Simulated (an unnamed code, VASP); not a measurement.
# Cross-check of Ge (Germanium) between VASP and the unnamed code, part 4 of 5

One calculation is typed for both programs; each brings its own data sets. How far apart do they land? Of the first pair: The structure shown is the end of the unnamed-code relaxation below.

VASP 6.6.1 and the unnamed code.

So far. Step 3 (VASP: single point, LDA, cell relaxed in part, pair 1): The run ends at a pressure of -0.20 GPa, with forces up to 2.9e-4 eV/Å.

### 6. VASP: single point, LDA, cell relaxed in part, pair 2

Level of this step: LDA; plane waves and PAW (Ge_d) (VASP).

The same cell, functional (in two slightly different forms), mesh and smearing now go to VASP, with its own data sets.

INCAR

```
SYSTEM = Ge
PREC = Accurate
ENCUT = 500
EDIFF = 1E-06
NELM = 120
ISMEAR = 0
SIGMA = 0.015
LREAL = .FALSE.
ALGO = Normal
GGA = PW92
NBANDS = 20
LORBIT = 11
LWAVE = .FALSE.
LCHARG = .FALSE.
ISIF = 2
ISYM = 2
LASPH = .TRUE.
GGA_COMPAT = .FALSE.
EFERMI = MIDGAP
KPAR = 2
```

POSCAR

```
Ge
1.0
    0.0283570436      2.8386004822      2.7889906073
    2.8386004822      0.0283570436      2.7889906073
    2.8669575257      2.8669575257      0.0000000000
Ge
2
Direct
    0.5012769524      0.5012769524      0.4986595640
    0.7487230476      0.7487230476      0.7513404360
```

KPOINTS

```
Points of the shifted mesh
1728
Reciprocal
 0.0416666667  0.0416666667  0.0416666667 1
 0.0416666667  0.0416666667  0.1250000000 1
 0.0416666667  0.0416666667  0.2083333333 1
 0.0416666667  0.0416666667  0.2916666667 1
 0.0416666667  0.0416666667  0.3750000000 1
 0.0416666667  0.0416666667  0.4583333333 1
 0.0416666667  0.0416666667  0.5416666667 1
 0.0416666667  0.0416666667  0.6250000000 1
 0.0416666667  0.0416666667  0.7083333333 1
 0.0416666667  0.0416666667  0.7916666667 1
 0.0416666667  0.0416666667  0.8750000000 1
 0.0416666667  0.0416666667  0.9583333333 1
 0.0416666667  0.1250000000  0.0416666667 1
 0.0416666667  0.1250000000  0.1250000000 1
 0.0416666667  0.1250000000  0.2083333333 1
 0.0416666667  0.1250000000  0.2916666667 1
 0.0416666667  0.1250000000  0.3750000000 1
 0.0416666667  0.1250000000  0.4583333333 1
 0.0416666667  0.1250000000  0.5416666667 1
 0.0416666667  0.1250000000  0.6250000000 1
 0.0416666667  0.1250000000  0.7083333333 1
 0.0416666667  0.1250000000  0.7916666667 1
 0.0416666667  0.1250000000  0.8750000000 1
 0.0416666667  0.1250000000  0.9583333333 1
 0.0416666667  0.2083333333  0.0416666667 1
 0.0416666667  0.2083333333  0.1250000000 1
 0.0416666667  0.2083333333  0.2083333333 1
 0.0416666667  0.2083333333  0.2916666667 1
 0.0416666667  0.2083333333  0.3750000000 1
 0.0416666667  0.2083333333  0.4583333333 1
 0.0416666667  0.2083333333  0.5416666667 1
 0.0416666667  0.2083333333  0.6250000000 1
 0.0416666667  0.2083333333  0.7083333333 1
 0.0416666667  0.2083333333  0.7916666667 1
 0.0416666667  0.2083333333  0.8750000000 1
 0.0416666667  0.2083333333  0.9583333333 1
 0.0416666667  0.2916666667  0.0416666667 1
 0.0416666667  0.2916666667  0.1250000000 1
 0.0416666667  0.2916666667  0.2083333333 1
 0.0416666667  0.2916666667  0.2916666667 1
 0.0416666667  0.2916666667  0.3750000000 1
 0.0416666667  0.2916666667  0.4583333333 1
 0.0416666667  0.2916666667  0.5416666667 1
 0.0416666667  0.2916666667  0.6250000000 1
 0.0416666667  0.2916666667  0.7083333333 1
 0.0416666667  0.2916666667  0.7916666667 1
 0.0416666667  0.2916666667  0.8750000000 1
 0.0416666667  0.2916666667  0.9583333333 1
 0.0416666667  0.3750000000  0.0416666667 1
 0.0416666667  0.3750000000  0.1250000000 1
 0.0416666667  0.3750000000  0.2083333333 1
 0.0416666667  0.3750000000  0.2916666667 1
 0.0416666667  0.3750000000  0.3750000000 1
 0.0416666667  0.3750000000  0.4583333333 1
 0.0416666667  0.3750000000  0.5416666667 1
 0.0416666667  0.3750000000  0.6250000000 1
 0.0416666667  0.3750000000  0.7083333333 1
 0.0416666667  0.3750000000  0.7916666667 1
 0.0416666667  0.3750000000  0.8750000000 1
 0.0416666667  0.3750000000  0.9583333333 1
 0.0416666667  0.4583333333  0.0416666667 1
 0.0416666667  0.4583333333  0.1250000000 1
 0.0416666667  0.4583333333  0.2083333333 1
 0.0416666667  0.4583333333  0.2916666667 1
 0.0416666667  0.4583333333  0.3750000000 1
 0.0416666667  0.4583333333  0.4583333333 1
 0.0416666667  0.4583333333  0.5416666667 1
 0.0416666667  0.4583333333  0.6250000000 1
 0.0416666667  0.4583333333  0.7083333333 1
 0.0416666667  0.4583333333  0.7916666667 1
 0.0416666667  0.4583333333  0.8750000000 1
 0.0416666667  0.4583333333  0.9583333333 1
 0.0416666667  0.5416666667  0.0416666667 1
 0.0416666667  0.5416666667  0.1250000000 1
 0.0416666667  0.5416666667  0.2083333333 1
 0.0416666667  0.5416666667  0.2916666667 1
 0.0416666667  0.5416666667  0.3750000000 1
 0.0416666667  0.5416666667  0.4583333333 1
 0.0416666667  0.5416666667  0.5416666667 1
 0.0416666667  0.5416666667  0.6250000000 1
 0.0416666667  0.5416666667  0.7083333333 1
 0.0416666667  0.5416666667  0.7916666667 1
 0.0416666667  0.5416666667  0.8750000000 1
 0.0416666667  0.5416666667  0.9583333333 1
 0.0416666667  0.6250000000  0.0416666667 1
 0.0416666667  0.6250000000  0.1250000000 1
 0.0416666667  0.6250000000  0.2083333333 1
 0.0416666667  0.6250000000  0.2916666667 1
 0.0416666667  0.6250000000  0.3750000000 1
 0.0416666667  0.6250000000  0.4583333333 1
 0.0416666667  0.6250000000  0.5416666667 1
 0.0416666667  0.6250000000  0.6250000000 1
 0.0416666667  0.6250000000  0.7083333333 1
 0.0416666667  0.6250000000  0.7916666667 1
 0.0416666667  0.6250000000  0.8750000000 1
 0.0416666667  0.6250000000  0.9583333333 1
 0.0416666667  0.7083333333  0.0416666667 1
 0.0416666667  0.7083333333  0.1250000000 1
 0.0416666667  0.7083333333  0.2083333333 1
 0.0416666667  0.7083333333  0.2916666667 1
 0.0416666667  0.7083333333  0.3750000000 1
 0.0416666667  0.7083333333  0.4583333333 1
 0.0416666667  0.7083333333  0.5416666667 1
 0.0416666667  0.7083333333  0.6250000000 1
 0.0416666667  0.7083333333  0.7083333333 1
 0.0416666667  0.7083333333  0.7916666667 1
 0.0416666667  0.7083333333  0.8750000000 1
 0.0416666667  0.7083333333  0.9583333333 1
 0.0416666667  0.7916666667  0.0416666667 1
 0.0416666667  0.7916666667  0.1250000000 1
 0.0416666667  0.7916666667  0.2083333333 1
 0.0416666667  0.7916666667  0.2916666667 1
[... 1390 lines left out ...]
 0.8750000000  0.4583333333  0.1250000000 1
 0.8750000000  0.4583333333  0.2083333333 1
 0.8750000000  0.4583333333  0.2916666667 1
 0.8750000000  0.4583333333  0.3750000000 1
 0.8750000000  0.4583333333  0.4583333333 1
 0.8750000000  0.4583333333  0.5416666667 1
 0.8750000000  0.4583333333  0.6250000000 1
 0.8750000000  0.4583333333  0.7083333333 1
 0.8750000000  0.4583333333  0.7916666667 1
 0.8750000000  0.4583333333  0.8750000000 1
 0.8750000000  0.4583333333  0.9583333333 1
 0.8750000000  0.5416666667  0.0416666667 1
 0.8750000000  0.5416666667  0.1250000000 1
 0.8750000000  0.5416666667  0.2083333333 1
 0.8750000000  0.5416666667  0.2916666667 1
 0.8750000000  0.5416666667  0.3750000000 1
 0.8750000000  0.5416666667  0.4583333333 1
 0.8750000000  0.5416666667  0.5416666667 1
 0.8750000000  0.5416666667  0.6250000000 1
 0.8750000000  0.5416666667  0.7083333333 1
 0.8750000000  0.5416666667  0.7916666667 1
 0.8750000000  0.5416666667  0.8750000000 1
 0.8750000000  0.5416666667  0.9583333333 1
 0.8750000000  0.6250000000  0.0416666667 1
 0.8750000000  0.6250000000  0.1250000000 1
 0.8750000000  0.6250000000  0.2083333333 1
 0.8750000000  0.6250000000  0.2916666667 1
 0.8750000000  0.6250000000  0.3750000000 1
 0.8750000000  0.6250000000  0.4583333333 1
 0.8750000000  0.6250000000  0.5416666667 1
 0.8750000000  0.6250000000  0.6250000000 1
 0.8750000000  0.6250000000  0.7083333333 1
 0.8750000000  0.6250000000  0.7916666667 1
 0.8750000000  0.6250000000  0.8750000000 1
 0.8750000000  0.6250000000  0.9583333333 1
 0.8750000000  0.7083333333  0.0416666667 1
 0.8750000000  0.7083333333  0.1250000000 1
 0.8750000000  0.7083333333  0.2083333333 1
 0.8750000000  0.7083333333  0.2916666667 1
 0.8750000000  0.7083333333  0.3750000000 1
 0.8750000000  0.7083333333  0.4583333333 1
 0.8750000000  0.7083333333  0.5416666667 1
 0.8750000000  0.7083333333  0.6250000000 1
 0.8750000000  0.7083333333  0.7083333333 1
 0.8750000000  0.7083333333  0.7916666667 1
 0.8750000000  0.7083333333  0.8750000000 1
 0.8750000000  0.7083333333  0.9583333333 1
 0.8750000000  0.7916666667  0.0416666667 1
 0.8750000000  0.7916666667  0.1250000000 1
 0.8750000000  0.7916666667  0.2083333333 1
 0.8750000000  0.7916666667  0.2916666667 1
 0.8750000000  0.7916666667  0.3750000000 1
 0.8750000000  0.7916666667  0.4583333333 1
 0.8750000000  0.7916666667  0.5416666667 1
 0.8750000000  0.7916666667  0.6250000000 1
 0.8750000000  0.7916666667  0.7083333333 1
 0.8750000000  0.7916666667  0.7916666667 1
 0.8750000000  0.7916666667  0.8750000000 1
 0.8750000000  0.7916666667  0.9583333333 1
 0.8750000000  0.8750000000  0.0416666667 1
 0.8750000000  0.8750000000  0.1250000000 1
 0.8750000000  0.8750000000  0.2083333333 1
 0.8750000000  0.8750000000  0.2916666667 1
 0.8750000000  0.8750000000  0.3750000000 1
 0.8750000000  0.8750000000  0.4583333333 1
 0.8750000000  0.8750000000  0.5416666667 1
 0.8750000000  0.8750000000  0.6250000000 1
 0.8750000000  0.8750000000  0.7083333333 1
 0.8750000000  0.8750000000  0.7916666667 1
 0.8750000000  0.8750000000  0.8750000000 1
 0.8750000000  0.8750000000  0.9583333333 1
 0.8750000000  0.9583333333  0.0416666667 1
 0.8750000000  0.9583333333  0.1250000000 1
 0.8750000000  0.9583333333  0.2083333333 1
 0.8750000000  0.9583333333  0.2916666667 1
 0.8750000000  0.9583333333  0.3750000000 1
 0.8750000000  0.9583333333  0.4583333333 1
 0.8750000000  0.9583333333  0.5416666667 1
 0.8750000000  0.9583333333  0.6250000000 1
 0.8750000000  0.9583333333  0.7083333333 1
 0.8750000000  0.9583333333  0.7916666667 1
 0.8750000000  0.9583333333  0.8750000000 1
 0.8750000000  0.9583333333  0.9583333333 1
 0.9583333333  0.0416666667  0.0416666667 1
 0.9583333333  0.0416666667  0.1250000000 1
 0.9583333333  0.0416666667  0.2083333333 1
 0.9583333333  0.0416666667  0.2916666667 1
 0.9583333333  0.0416666667  0.3750000000 1
 0.9583333333  0.0416666667  0.4583333333 1
 0.9583333333  0.0416666667  0.5416666667 1
 0.9583333333  0.0416666667  0.6250000000 1
 0.9583333333  0.0416666667  0.7083333333 1
 0.9583333333  0.0416666667  0.7916666667 1
 0.9583333333  0.0416666667  0.8750000000 1
 0.9583333333  0.0416666667  0.9583333333 1
 0.9583333333  0.1250000000  0.0416666667 1
 0.9583333333  0.1250000000  0.1250000000 1
 0.9583333333  0.1250000000  0.2083333333 1
 0.9583333333  0.1250000000  0.2916666667 1
 0.9583333333  0.1250000000  0.3750000000 1
 0.9583333333  0.1250000000  0.4583333333 1
 0.9583333333  0.1250000000  0.5416666667 1
 0.9583333333  0.1250000000  0.6250000000 1
 0.9583333333  0.1250000000  0.7083333333 1
 0.9583333333  0.1250000000  0.7916666667 1
 0.9583333333  0.1250000000  0.8750000000 1
 0.9583333333  0.1250000000  0.9583333333 1
 0.9583333333  0.2083333333  0.0416666667 1
 0.9583333333  0.2083333333  0.1250000000 1
 0.9583333333  0.2083333333  0.2083333333 1
 0.9583333333  0.2083333333  0.2916666667 1
 0.9583333333  0.2083333333  0.3750000000 1
 0.9583333333  0.2083333333  0.4583333333 1
 0.9583333333  0.2083333333  0.5416666667 1
 0.9583333333  0.2083333333  0.6250000000 1
 0.9583333333  0.2083333333  0.7083333333 1
 0.9583333333  0.2083333333  0.7916666667 1
 0.9583333333  0.2083333333  0.8750000000 1
 0.9583333333  0.2083333333  0.9583333333 1
 0.9583333333  0.2916666667  0.0416666667 1
 0.9583333333  0.2916666667  0.1250000000 1
 0.9583333333  0.2916666667  0.2083333333 1
 0.9583333333  0.2916666667  0.2916666667 1
 0.9583333333  0.2916666667  0.3750000000 1
 0.9583333333  0.2916666667  0.4583333333 1
 0.9583333333  0.2916666667  0.5416666667 1
 0.9583333333  0.2916666667  0.6250000000 1
 0.9583333333  0.2916666667  0.7083333333 1
 0.9583333333  0.2916666667  0.7916666667 1
 0.9583333333  0.2916666667  0.8750000000 1
 0.9583333333  0.2916666667  0.9583333333 1
 0.9583333333  0.3750000000  0.0416666667 1
 0.9583333333  0.3750000000  0.1250000000 1
 0.9583333333  0.3750000000  0.2083333333 1
 0.9583333333  0.3750000000  0.2916666667 1
 0.9583333333  0.3750000000  0.3750000000 1
 0.9583333333  0.3750000000  0.4583333333 1
 0.9583333333  0.3750000000  0.5416666667 1
 0.9583333333  0.3750000000  0.6250000000 1
 0.9583333333  0.3750000000  0.7083333333 1
 0.9583333333  0.3750000000  0.7916666667 1
 0.9583333333  0.3750000000  0.8750000000 1
 0.9583333333  0.3750000000  0.9583333333 1
 0.9583333333  0.4583333333  0.0416666667 1
 0.9583333333  0.4583333333  0.1250000000 1
 0.9583333333  0.4583333333  0.2083333333 1
 0.9583333333  0.4583333333  0.2916666667 1
 0.9583333333  0.4583333333  0.3750000000 1
 0.9583333333  0.4583333333  0.4583333333 1
 0.9583333333  0.4583333333  0.5416666667 1
 0.9583333333  0.4583333333  0.6250000000 1
 0.9583333333  0.4583333333  0.7083333333 1
 0.9583333333  0.4583333333  0.7916666667 1
 0.9583333333  0.4583333333  0.8750000000 1
 0.9583333333  0.4583333333  0.9583333333 1
 0.9583333333  0.5416666667  0.0416666667 1
 0.9583333333  0.5416666667  0.1250000000 1
 0.9583333333  0.5416666667  0.2083333333 1
 0.9583333333  0.5416666667  0.2916666667 1
 0.9583333333  0.5416666667  0.3750000000 1
 0.9583333333  0.5416666667  0.4583333333 1
 0.9583333333  0.5416666667  0.5416666667 1
 0.9583333333  0.5416666667  0.6250000000 1
 0.9583333333  0.5416666667  0.7083333333 1
 0.9583333333  0.5416666667  0.7916666667 1
 0.9583333333  0.5416666667  0.8750000000 1
 0.9583333333  0.5416666667  0.9583333333 1
 0.9583333333  0.6250000000  0.0416666667 1
 0.9583333333  0.6250000000  0.1250000000 1
 0.9583333333  0.6250000000  0.2083333333 1
 0.9583333333  0.6250000000  0.2916666667 1
 0.9583333333  0.6250000000  0.3750000000 1
 0.9583333333  0.6250000000  0.4583333333 1
 0.9583333333  0.6250000000  0.5416666667 1
 0.9583333333  0.6250000000  0.6250000000 1
 0.9583333333  0.6250000000  0.7083333333 1
 0.9583333333  0.6250000000  0.7916666667 1
 0.9583333333  0.6250000000  0.8750000000 1
 0.9583333333  0.6250000000  0.9583333333 1
 0.9583333333  0.7083333333  0.0416666667 1
 0.9583333333  0.7083333333  0.1250000000 1
 0.9583333333  0.7083333333  0.2083333333 1
 0.9583333333  0.7083333333  0.2916666667 1
 0.9583333333  0.7083333333  0.3750000000 1
 0.9583333333  0.7083333333  0.4583333333 1
 0.9583333333  0.7083333333  0.5416666667 1
 0.9583333333  0.7083333333  0.6250000000 1
 0.9583333333  0.7083333333  0.7083333333 1
 0.9583333333  0.7083333333  0.7916666667 1
 0.9583333333  0.7083333333  0.8750000000 1
 0.9583333333  0.7083333333  0.9583333333 1
 0.9583333333  0.7916666667  0.0416666667 1
 0.9583333333  0.7916666667  0.1250000000 1
 0.9583333333  0.7916666667  0.2083333333 1
 0.9583333333  0.7916666667  0.2916666667 1
 0.9583333333  0.7916666667  0.3750000000 1
 0.9583333333  0.7916666667  0.4583333333 1
 0.9583333333  0.7916666667  0.5416666667 1
 0.9583333333  0.7916666667  0.6250000000 1
 0.9583333333  0.7916666667  0.7083333333 1
 0.9583333333  0.7916666667  0.7916666667 1
 0.9583333333  0.7916666667  0.8750000000 1
 0.9583333333  0.7916666667  0.9583333333 1
 0.9583333333  0.8750000000  0.0416666667 1
 0.9583333333  0.8750000000  0.1250000000 1
 0.9583333333  0.8750000000  0.2083333333 1
 0.9583333333  0.8750000000  0.2916666667 1
 0.9583333333  0.8750000000  0.3750000000 1
 0.9583333333  0.8750000000  0.4583333333 1
 0.9583333333  0.8750000000  0.5416666667 1
 0.9583333333  0.8750000000  0.6250000000 1
 0.9583333333  0.8750000000  0.7083333333 1
 0.9583333333  0.8750000000  0.7916666667 1
 0.9583333333  0.8750000000  0.8750000000 1
 0.9583333333  0.8750000000  0.9583333333 1
 0.9583333333  0.9583333333  0.0416666667 1
 0.9583333333  0.9583333333  0.1250000000 1
 0.9583333333  0.9583333333  0.2083333333 1
 0.9583333333  0.9583333333  0.2916666667 1
 0.9583333333  0.9583333333  0.3750000000 1
 0.9583333333  0.9583333333  0.4583333333 1
 0.9583333333  0.9583333333  0.5416666667 1
 0.9583333333  0.9583333333  0.6250000000 1
 0.9583333333  0.9583333333  0.7083333333 1
 0.9583333333  0.9583333333  0.7916666667 1
 0.9583333333  0.9583333333  0.8750000000 1
 0.9583333333  0.9583333333  0.9583333333 1
```

PAW data sets: Ge_d (LDA family, release 64).

Started as:

```bash
> mpirun -np 2 vasp_std
```

Numbers of over 12 decimals in the logs are rounded to 6 here.

Log:

```text
[banner, memory and clock lines left out]
running    2 mpi-ranks, on    1 nodes
[...]
[... a notice as in an earlier step ...]

 LDA part: xc-table for (Slater(with rela. corr.)+PW92), standard interpolation
 POSCAR, INCAR and KPOINTS ok, starting setup
[...]
entering main loop
       N       E                     dE             d eps       ncg     rms          rms(c)
DAV:   1     0.183062951296E+03    0.18306E+03   -0.14704E+04 74568   0.370E+03
DAV:   2     0.149026733856E+02   -0.16816E+03   -0.16372E+03 69268   0.584E+02
DAV:   3    -0.975985574624E+01   -0.24663E+02   -0.24481E+02 77864   0.143E+02
DAV:   4    -0.105448718354E+02   -0.78502E+00   -0.78447E+00 77864   0.300E+01
[...]
DAV:   9    -0.103800166936E+02   -0.35707E-04   -0.97118E-05 81080   0.107E-01    0.138E-02
DAV:  10    -0.103800137161E+02    0.29775E-05   -0.10537E-05 93972   0.474E-02    0.428E-03
DAV:  11    -0.103800135935E+02    0.12262E-06   -0.12367E-06 57540   0.844E-03
   1 F= -.10380014E+02 E0= -.10380014E+02  d E =-.263472E-26
```

OUTCAR, selected parts (step 6):

```text
  Total       -0.3280036     -0.3280036      0.0232128     -0.3497232     -0.0028784     -0.0028783
  in kB      -11.6935650    -11.6935650      0.8275527    -12.4678830     -0.1026166     -0.1026143
  external PRESSURE =      -7.5198591 kB  Pullay stress =       0.0000000 kB

 POSITION                                       TOTAL-FORCE (eV/Angst)
 -----------------------------------------------------------------------------------
      2.86678      2.86678      2.79611         0.000201      0.000201      0.001163
      4.30062      4.30062      4.17636        -0.000201     -0.000201     -0.001163
 -----------------------------------------------------------------------------------
    total drift:                               -0.000000     -0.000000      0.000000

  FREE ENERGIE OF THE ION-ELECTRON SYSTEM (eV)
  ---------------------------------------------------
  free  energy   TOTEN  =       -10.3800135935 eV

  energy  without entropy=      -10.3800135935  energy(sigma->0) =      -10.38001359

[... 1 part as in an earlier step ...]

[... 2 further parts left out ...]
[key lines of the parts left out:]
E-fermi :   4.8972
```

The run ends at a pressure of -0.75 GPa, with forces up to 0.0012 eV/Å.

### 7. Side by side

Both answers:

```
              quantity  unnamed  VASP  difference
        pressure (GPa)   -0.82  -0.75       -0.07
gap on the k mesh (eV)   0.195  0.213      -0.018
```

A gap on the mesh is an upper bound, since the band edges may lie between its points.

### 8. The unnamed code: relaxation, LDA

The two programs are compared at the cell with which this relaxation starts, whose forces are those of its first step. The cell compared in this pair holds 43.15 Å³, against 44.94 Å³ for the pair before.

The structure compared here is the start of the unnamed-code relaxation; VASP solves that cell, so the two are compared at the walk's first step.

input.yaml

```yaml
crystal:
  lattice:
    - [-0.057334384, 2.7556473493, 2.8421170952]
    - [2.7556473493, -0.057334384, 2.8421170952]
    - [2.6983129654, 2.6983129654, 0.0]
  atoms:
    - { symbol: Ge, position: [0.497920412, 0.497920412, 0.5020408324] }
    - { symbol: Ge, position: [0.752079588, 0.752079588, 0.7479591676] }
  conventional_axes: [[0, 0, 1], [1, -1, 0], [1, 1, -1]]
kpoints:
  mp_grid: { grid: [12, 12, 12], shift: [0.5, 0.5, 0.5] }
hamiltonian:
  xc: lda
  pseudopotentials: { kind: paw, paw: { folder: soft_1 }, xc_functional: pbe }
scf:
  occupations: { method: gaussian, width: 0.015 }
output:
  forces: true
  stress: true
  eigenvalues: true
relax:
  adjacent_minimum: "off"
  f_tol: 0.001
  max_steps: 60
  cell: { stress_tol: 0.01, fix: [a, angles] }
```

Started as:

```bash
> dft run input.yaml --threads 4 --pin off --max-ram 10240MiB --backend cpu --events-out ev --progress --plain --runs-dir out
```

Log:

```text
[...]
Crystal: 2 atoms, lattice volume = 43.145 Å³
Basis set: ecut = 420 eV, 865 PW (Γ)
Bands: 18, of which v1, the nominal top of the filled ones, is band 14 counted from 1 (13 counted from 0)
Symmetry: 4 space group operations
[...]
k-points: 468 of 1728
[...]
--- Relaxed structure (4 steps of the walk, 4 accepted, 1 SCFs on fresh bases) ---
[...]
cell:  # Å, volume = 43.3430 Å³
    - [-0.058637, 2.756950, 2.852512]
    - [2.756950, -0.058637, 2.852512]
    - [2.6983129654, 2.6983129654, -1.7362467903592633e-13]
  atoms:
    - { symbol: Ge, position: [0.497084, 0.497084, 0.502805] }
    - { symbol: Ge, position: [0.752916, 0.752916, 0.747195] }
[key lines of the parts left out:]
SCF converged after 5 iterations
Free energy (F): -8431.423671 eV
Fermi energy:    8.815330 eV
P = ⅓ Tr σ = 1.9129 GPa (19.129 kbar)
```

The job ended after 15 s (4 threads of Intel Xeon 6975P-C (Granite Rapids), shared host; peak memory 0.62 GiB).

(Part 4 of 5 ends here.)

[Lines on the potential files, build, host, timing and source positions are cut from VASP's logs without a mark.]

[Logs are printed without paths, hosts, clocks, repeated set-up lines and the standing remarks that a program may print on its own settings, such as how far it seeks lower states.]

[Hosts, paths, dates, database ids (printed as entryN), source tags and the programs' standing remarks are cut or masked in the printed files.]

[VASP runs that did not converge can be left out without a line of their own.]
